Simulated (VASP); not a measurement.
Sr (fcc): the bulk modulus from VASP (plane waves, PAW) at several levels of theory. Static lattice, third-order Birch-Murnaghan fit over five volumes. The k-mesh is 8×8×8 with 0.05 eV Gaussian smearing, but 10×10×10 for revPBE and 11×11×11 for MS2, both with 0.1 eV Methfessel-Paxton smearing. Convergence with the mesh wasn't tested, so differences of a few tenths of a GPa don't rank the levels.

```csv
level,bulk modulus (GPa),error against measurement
PBEsol,12.2,-2.0 %
revPBE,10.0,-19.9 %
optB86b-vdW,12.3,-1.5 %
vdW-DF2,12.0,-4.2 %
vdW-DF-cx,12.0,-3.8 %
MS2,11.9,-5.0 %
```

Measured: 12.5 GPa at 0 K (as given by H. Levämäki et al., Physical Review B (2014), arXiv:1402.3671; corrected for temperature and zero-point phonon effects).

The cell of the PBEsol run:

```xyz
1
Lattice="0.0000 2.9573 2.9573 2.9573 0.0000 2.9573 2.9573 2.9573 0.0000" Properties=species:S:1:pos:R:3 pbc="T T T"
Sr     2.9573     0.0000     2.9573
```

Only levels that ran to the end are used. Left out are those held back, those with too coarse a band path, GW runs whose mesh misses a band edge, hybrids' fits of cells that aren't cubic and levels without matching references; a question may draw on a part of the rest.

The compound is Sr in the fcc structure.
